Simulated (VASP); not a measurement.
# Li (I4/mmm) in VASP: further runs

One crystal, Li, is run at these levels: PBEsol; tasks: single point.

All numbers are computed with VASP 6.6.1; they aren't measurements. Logs are shortened: lines on timing, memory, paths and dates and some standing lists are left out, and cuts for length are marked.

## Step 1: The crystal as given

Symmetry: I4/mmm, No. 139, tetragonal system. The conventional cell has a = 3.509 Å, b = 3.509 Å, c = 3.369 Å, α = 90.00°, β = 90.00°, γ = 90.00°. Li (site symmetry 4/mmm) is surrounded by 10 Li at 3.00 to 3.37 Å.

This isn't the form of Li at room conditions, which is bcc.

## Step 2: Single point, PBEsol

File INCAR:

```
SYSTEM = Li
PREC = Accurate
ENCUT = 520
EDIFF = 1E-6
ISMEAR = -1
SIGMA = 0.05
LREAL = .FALSE.
LASPH = .TRUE.
NELM = 100
ALGO = Normal
ISIF = 2
LWAVE = .FALSE.
LCHARG = .TRUE.
GGA = PS
LELF = .TRUE.
LVHAR = .TRUE.
NBANDS = 8
```

File KPOINTS:

```
regular mesh
0
G
  9 9 9
  0 0 0
```

File POSCAR:

```
Li
1.0
   -1.7546500000      1.7546500000      1.6844640000
    1.7546500000     -1.7546500000      1.6844640000
    1.7546500000      1.7546500000     -1.6844640000
Li
1
Direct
    0.0000000000      0.0000000000      0.0000000000
```

Potentials or basis: VASP PAW PBE potentials, release 64 (Li_sv).

The run is started by

```console
cat potpaw_PBE.64/Li_sv/POTCAR > POTCAR
mpirun -np 1 vasp_std > vasp.out
```

OUTCAR:

```text
SYSTEM = Li
   PREC = Accurate
   ENCUT = 520
   EDIFF = 1E-6
   ISMEAR = -1
   LREAL = .FALSE.
   LASPH = .TRUE.
   NELM = 100
   ISIF = 2
   GGA = PS

 ion  position               nearest neighbor table
   1  0.000  0.000  0.000-

  LATTYP: Found a body centered tetragonal cell.
 ALAT       =     3.5093000000
 C/A-ratio  =     0.9600000000

  Lattice vectors:

 A1 = (  -1.7546500000,   1.7546500000,   1.6844640000)
 A2 = (   1.7546500000,  -1.7546500000,   1.6844640000)
 A3 = (   1.7546500000,   1.7546500000,  -1.6844640000)

Analysis of symmetry for initial positions (statically):
=====================================================================
 Subroutine PRICEL returns:
 Original cell was already a primitive cell.

 Routine SETGRP: Setting up the symmetry group for a
 body centered tetragonal supercell.

 Subroutine GETGRP returns: Found 16 space group operations
 (whereof 16 operations were pure point group operations)
 out of a pool of 16 trial point group operations.

The static configuration has the point symmetry D_4h.

Analysis of symmetry for dynamics (positions and initial velocities):
=====================================================================
 Subroutine PRICEL returns:
 Original cell was already a primitive cell.

 Routine SETGRP: Setting up the symmetry group for a
 body centered tetragonal supercell.

 Subroutine GETGRP returns: Found 16 space group operations
 (whereof 16 operations were pure point group operations)
 out of a pool of 16 trial point group operations.

The dynamic configuration has the point symmetry D_4h.

 Subroutine INISYM returns: Found 16 space group operations
 (whereof 16 operations are pure point group operations),
 and found     1 'primitive' translations

----------------------------------------------------------------------------------------

                                     Primitive cell

  volume of cell :      20.7445

  direct lattice vectors                    reciprocal lattice vectors
    -1.754650000  1.754650000  1.684464000     0.000000000  0.284957114  0.296830327
     1.754650000 -1.754650000  1.684464000     0.284957114  0.000000000  0.296830327
     1.754650000  1.754650000 -1.684464000     0.284957114  0.284957114  0.000000000

  length of vectors
     2.999168587  2.999168587  2.999168587     0.411471506  0.411471506  0.402990215

  position of ions in fractional coordinates (direct lattice)
     0.000000000  0.000000000  0.000000000

  ion indices of the primitive-cell ions
   primitive index   ion index
                 1           1

----------------------------------------------------------------------------------------

 KPOINTS: regular mesh

Automatic generation of k-mesh.
 Grid dimensions read from file:
 generate k-points for:    9    9    9

 Generating k-lattice:

  Cartesian coordinates                     Fractional coordinates (reciprocal lattice)
     0.000000000  0.031661902  0.032981147     0.111111111  0.000000000  0.000000000
     0.031661902  0.000000000  0.032981147     0.000000000  0.111111111  0.000000000
     0.031661902  0.031661902  0.000000000     0.000000000  0.000000000  0.111111111

  Length of vectors
     0.045719056  0.045719056  0.044776691

  Shift w.r.t. Gamma in fractional coordinates (k-lattice)
     0.000000000  0.000000000  0.000000000

 Subroutine IBZKPT returns following result:
 ===========================================

 Found     75 irreducible k-points:

 Following reciprocal coordinates:
            Coordinates               Weight
  0.000000  0.000000  0.000000      1.000000
  0.111111  0.000000  0.000000      8.000000
  0.222222  0.000000  0.000000      8.000000
  0.333333  0.000000 -0.000000      8.000000
  0.444444  0.000000  0.000000      8.000000
  0.111111  0.111111  0.000000      8.000000
[... 16 lines left out ...]
 -0.333333  0.333333  0.000000      4.000000
  0.444444  0.444444  0.000000      8.000000
 [... further k-points ...]
   k-points           NKPTS =     75   k-points in BZ     NKDIM =     75   number of bands    NBANDS=      8
   number of dos      NEDOS =    301   number of ions     NIONS =      1
   total plane-waves  NPLWV =  13824
   dimension x,y,z NGX =    24 NGY =   24 NGZ =   24
   dimension x,y,z NGXF=    48 NGYF=   48 NGZF=   48
   ions per type =               1
   NGX,Y,Z   is equivalent  to a cutoff of  13.30, 13.30, 13.30 a.u.
   NGXF,Y,Z  is equivalent  to a cutoff of  26.61, 26.61, 26.61 a.u.
 SYSTEM =  Li
   PREC   = accura    normal or accurate (medium, high low for compatibility)
   ISTART =      0    job   : 0-new  1-cont  2-samecut
   ICHARG =      2    charge: 1-file 2-atom 10-const
   ISPIN  =      1    spin polarized calculation?
   LNONCOLLINEAR =      F non collinear calculations
   LSORBIT =      F    spin-orbit coupling
   LASPH  =      T    aspherical Exc in radial PAW
   ENCUT  =  520.0 eV  38.22 Ry    6.18 a.u.   5.58  5.58  5.58*2*pi/ulx,y,z
   NELM   =    100;   NELMIN=  2; NELMDL= -5     # of ELM steps
   EDIFF  = 0.1E-05   stopping-criterion for ELM
   LREAL  =      F    real-space projection
   EDIFFG = 0.1E-04   stopping-criterion for IOM
   NSW    =      0    number of steps for IOM
   IBRION =     -1    ionic relax: 0-MD 1-quasi-New 2-CG
   NFREE  =      0    steps in history (QN), initial steepest desc. (CG)
   ISIF   =      2    stress and relaxation
   ISYM   =      2    0-nonsym 1-usesym 2-fastsym
   POTIM  = 0.5000    time-step for ionic-motion
   TEBEG  =    0.0;   TEEND  =   0.0 temperature during run
   PSTRESS=    0.0 pullay stress
   NELECT =       3.0000    total number of electrons
   NUPDOWN=      -1.0000    fix difference up-down
   EMIN   =  10.00;   EMAX   =-10.00  energy-range for DOS
   EFERMI =   0.00;   METHOD = LEGACY
   ISMEAR =    -1;   SIGMA  =   0.05  broadening in eV -4-tet -1-fermi 0-gaus
   EFERMI_NEDOS =   21; number of points for ismear=-14 and -15
   IALGO  =     38    algorithm
   IMIX   =      4    mixing-type and parameters
     AMIX     =   0.40;   BMIX     =  1.00
     AMIX_MAG =   1.60;   BMIX_MAG =  1.00
  volume/ion in A,a.u.               =      20.74       139.99
  Fermi-wavevector in a.u.,A,eV,Ry     =   0.859306  1.623852 10.046627  0.738406
  Thomas-Fermi vector in A             =   1.976641
   LORBIT       =      0    0 simple, 1 ext, 2 COOP (PROOUT), +10 PAW based schemes
   GGA     = PS    functional components
   LHFCALC =     F    Hartree Fock is set to
   AEXX    =    0.0000 exact exchange contribution
   IVDW    =     0    specifies the selected vdW correction
   LEPSILON=     F    determine dielectric tensor
   LRPA    =     F    only Hartree local field effects (RPA)
 non-spin polarized calculation
  energy-cutoff  :      520.00
  volume of cell :       20.74
 maximum number of plane-waves:       573
   NGX = 11   NGY = 11   NGZ = 11

 number of electron       2.9999997 magnetization

 Free energy of the ion-electron system (eV)
  ---------------------------------------------------
  ext. energy  EPLUGINS =         0.00000000
  ---------------------------------------------------
  free energy    TOTEN  =        -1.97166462 eV

  energy without entropy =       -1.96804843  energy(sigma->0) =       -1.96985652

 E-fermi :   0.5680     XC(G=0):  -6.9615

 val. band max:        0.5330638574   @ k =   0.4444   0.0000   0.0000
 cond. band min:       0.6419936652   @ k =  -0.2222  -0.3333   0.1111
 fundamental gap:      0.1089298078
 Fermi energy:         0.5679635475

 k-point     1 :       0.0000    0.0000    0.0000
  band No.  band energies     occupation
      1     -45.3880      2.00000
      2      -2.9611      2.00000
      3      14.8495      0.00000
      4      14.8495      0.00000
      5      15.1254      0.00000
      6      18.9933      0.00000
      7      19.9819      0.00000
      8      19.9819      0.00000

 k-point     2 :       0.1111    0.0000    0.0000
  band No.  band energies     occupation
      1     -45.3858      2.00000
      2      -2.7263      2.00000
      3      13.5837      0.00000
      4      13.8396      0.00000
      5      14.4901      0.00000
      6      17.5621      0.00000
      7      17.5984      0.00000
      8      19.6429      0.00000

 k-point     3 :       0.2222    0.0000    0.0000
  band No.  band energies     occupation
      1     -45.3802      2.00000
      2      -2.0215      2.00000
      3      10.1855      0.00000
      4      12.3482      0.00000
      5      13.4625      0.00000
      6      15.7070      0.00000
      7      16.9365      0.00000
      8      19.9322      0.00000

 k-point     4 :       0.3333    0.0000   -0.0000
  band No.  band energies     occupation
      1     -45.3737      2.00000
      2      -0.8645      2.00000
      3       6.8576      0.00000
      4      11.2437      0.00000
      5      12.5502      0.00000
      6      14.4466      0.00000
      7      17.0191      0.00000
      8      21.1088      0.00000

 k-point     5 :       0.4444    0.0000    0.0000
  band No.  band energies     occupation
      1     -45.3695      2.00000
      2       0.5331      1.33549
      3       4.3298      0.00000
      4      10.6752      0.00000
      5      12.0480      0.00000
      6      13.8138      0.00000
      7      17.2525      0.00000
      8      22.5683      0.00000

 k-point     6 :       0.1111    0.1111    0.0000
  band No.  band energies     occupation
      1     -45.3818      2.00000
      2      -2.2464      2.00000
      3      11.7832      0.00000
      4      12.0894      0.00000
      5      13.1249      0.00000
      6      16.9924      0.00000
      7      17.2793      0.00000
      8      19.3684      0.00000

 k-point     7 :       0.2222    0.1111    0.0000
  band No.  band energies     occupation
      1     -45.3758      2.00000
      2      -1.2976      2.00000
      3       8.4444      0.00000
      4      10.6376      0.00000
      5      12.0158      0.00000
      6      16.6843      0.00000
      7      17.0100      0.00000
      8      20.1120      0.00000

 k-point     8 :       0.3333    0.1111    0.0000
  band No.  band energies     occupation
      1     -45.3705      2.00000
      2       0.0612      1.99992
      3       5.4561      0.00000
      4       9.7403      0.00000
      5      11.3218      0.00000
      6      16.0287      0.00000
      7      17.4236      0.00000
      8      21.3516      0.00000

 k-point     9 :       0.4444    0.1111    0.0000
  band No.  band energies     occupation
      1     -45.3685      2.00000
      2       1.1045      0.00004
      3       3.8678      0.00000
      4       9.3866      0.00000
      5      11.1325      0.00000
      6      15.7803      0.00000
      7      17.8340      0.00000
      8      22.5710      0.00000

 k-point    10 :      -0.4444    0.1111    0.0000
  band No.  band energies     occupation
      1     -45.3707      2.00000
      2       0.0027      1.99998
      3       5.5462      0.00000
      4       9.5910      0.00000
      5      11.4777      0.00000
      6      15.9937      0.00000
      7      17.7847      0.00000
      8      22.0925      0.00000
[... 78 lines left out ...]
 k-point    18 :      -0.3333    0.2222    0.0000
  band No.  band energies     occupation
      1     -45.3763      2.00000
      2      -1.3757      2.00000
      3       8.0513      0.00000
      4      10.9511      0.00000
      5      12.5899      0.00000
      6      17.1986      0.00000
      7      17.3524      0.00000
      8      20.3862      0.00000

 k-point    19 :      -0.2222    0.2222    0.0000
  band No.  band energies     occupation
      1     -45.3806      2.00000
      2      -2.0609      2.00000
      3       9.6285      0.00000
      4      12.8277      0.00000
      5      13.9609      0.00000
      6      16.3958      0.00000
      7      17.2838      0.00000
      8      19.3343      0.00000

 k-point    20 :       0.3333    0.3333   -0.0000
  band No.  band energies     occupation
      1     -45.3670      2.00000
      2       2.8017      0.00000
      3       2.9334      0.00000
      4       6.5755      0.00000
      5      11.0079      0.00000
      6      18.9554      0.00000
      7      19.3073      0.00000
      8      20.5025      0.00000

 k-point    21 :       0.4444    0.3333    0.0000
  band No.  band energies     occupation
      1     -45.3682      2.00000
      2       1.2151      0.00000
      3       4.1615      0.00000
      4       7.7310      0.00000
      5      11.2998      0.00000
      6      18.3870      0.00000
      7      19.0568      0.00000
      8      21.0956      0.00000

 k-point    22 :      -0.4444    0.3333   -0.0000
  band No.  band energies     occupation
      1     -45.3712      2.00000
      2      -0.0859      2.00000
      3       5.1846      0.00000
      4      10.1912      0.00000
      5      11.8971      0.00000
      6      16.8747      0.00000
      7      17.7914      0.00000
      8      21.2933      0.00000

 k-point    23 :      -0.3333    0.3333    0.0000
  band No.  band energies     occupation
      1     -45.3744      2.00000
      2      -0.9566      2.00000
      3       6.4494      0.00000
      4      11.7744      0.00000
      5      13.2302      0.00000
      6      15.2020      0.00000
      7      17.3749      0.00000
      8      20.3060      0.00000

 k-point    24 :       0.4444    0.4444    0.0000
  band No.  band energies     occupation
      1     -45.3692      2.00000
      2       0.9248      0.00159
      3       3.6372      0.00000
      4       9.9330      0.00000
      5      11.6532      0.00000
      6      16.6776      0.00000
      7      18.1761      0.00000
      8      22.4203      0.00000

 [... further k-points ...]
[... 5 lines left out ...]
  --------------------------------------------------------------------------------------
  -------------------------------------------------------------------------------------
  Total       -0.0331867     -0.0331867     -0.0920950      0.0000000      0.0000000      0.0000000
  in kB       -2.5631350     -2.5631350     -7.1128512      0.0000000      0.0000000      0.0000000
  external PRESSURE =      -4.0797071 kB  Pullay stress =       0.0000000 kB

 VOLUME and BASIS-vectors are now :
 -----------------------------------------------------------------------------
  energy-cutoff  :      520.00
  volume of cell :       20.74
      direct lattice vectors                 reciprocal lattice vectors
    -1.754650000  1.754650000  1.684464000     0.000000000  0.284957114  0.296830327
     1.754650000 -1.754650000  1.684464000     0.284957114  0.000000000  0.296830327
     1.754650000  1.754650000 -1.684464000     0.284957114  0.284957114  0.000000000

 POSITION                                       TOTAL-FORCE (eV/Angst)
 -----------------------------------------------------------------------------------
      0.00000      0.00000      0.00000        -0.000000      0.000000      0.000000
 -----------------------------------------------------------------------------------
    total drift:                                0.000000      0.000000     -0.000000

  FREE ENERGIE OF THE ION-ELECTRON SYSTEM (eV)
  ---------------------------------------------------
  free  energy   TOTEN  =        -1.9716646209 eV

  energy  without entropy=       -1.9680484273  energy(sigma->0) =       -1.96985652
```

Run time: 3.7 s. Hardware: 1 thread of Intel Xeon 6975P-C (Granite Rapids), shared host; peak memory 0.13 GiB.

Results:

```yaml
Free_energy: -1.9717 eV
Band_gap_on_the_k_mesh: none (metal or under the smearing width)
```

Levels at points of the mesh, in eV from the Fermi level:
```tsv
k point	band 1	band 2	band 3	band 4	band 5
(0.00, 0.00, 0.00)	-45.96	-3.53	14.28	14.28	14.56
```

Caveat: the cutoff is under 1.25 times the usual one of these potentials, so pressure, stress and relaxed cells hold a basis-set (Pulay) error; the PAW data sets were made with another functional, which shifts forces and pressure a little.

## Step 3: Single point, PBEsol

This run uses another cell than the first one, of 21.18 Å³/atom, 1.021 times its volume.

File INCAR:

```
SYSTEM = Li
ALGO = Normal
EDIFF = 1E-6
ENCUT = 520
GGA = PS
ISIF = 2
ISMEAR = -1
LASPH = .True.
LCHARG = .False.
LREAL = .False.
LWAVE = .False.
NBANDS = 8
NELM = 80
PREC = Accurate
SIGMA = 0.05
```

File KPOINTS:

```
k-points
0
Gamma
  9 9 9
  0 0 0
```

File POSCAR:

```
Li
1.0
   -1.7546500000      1.7546500000      1.7195570000
    1.7546500000     -1.7546500000      1.7195570000
    1.7546500000      1.7546500000     -1.7195570000
Li
1
Direct
    0.0000000000      0.0000000000      0.0000000000
```

Potentials or basis: VASP PAW PBE potentials, release 64 (Li_sv).

The run is started by

```console
cat potpaw_PBE.64/Li_sv/POTCAR > POTCAR
mpirun -np 1 vasp_std > vasp.out
```

Run time: 3.7 s. Hardware: 1 thread of Intel Xeon 6975P-C (Granite Rapids), shared host; peak memory 0.13 GiB.

Results (log left out):

| Quantity | Value |
| --- | --- |
| Free energy | -1.9699 eV |
| Band gap on the k mesh | none (metal or under the smearing width) |

Levels at points of the mesh, in eV from the Fermi level:
| k point | band 1 | band 2 | band 3 | band 4 | band 5 | band 6 | band 7 |
| --- | --- | --- | --- | --- | --- | --- | --- |
| (0.00, 0.00, 0.00) | -45.98 | -3.49 | 14.15 | 14.15 | 14.27 | 18.51 | 18.99 |

Caveat: the cutoff is under 1.25 times the usual one of these potentials, so pressure, stress and relaxed cells hold a basis-set (Pulay) error; the PAW data sets were made with another functional, which shifts forces and pressure a little.

(Continued in part 2 of 2.)
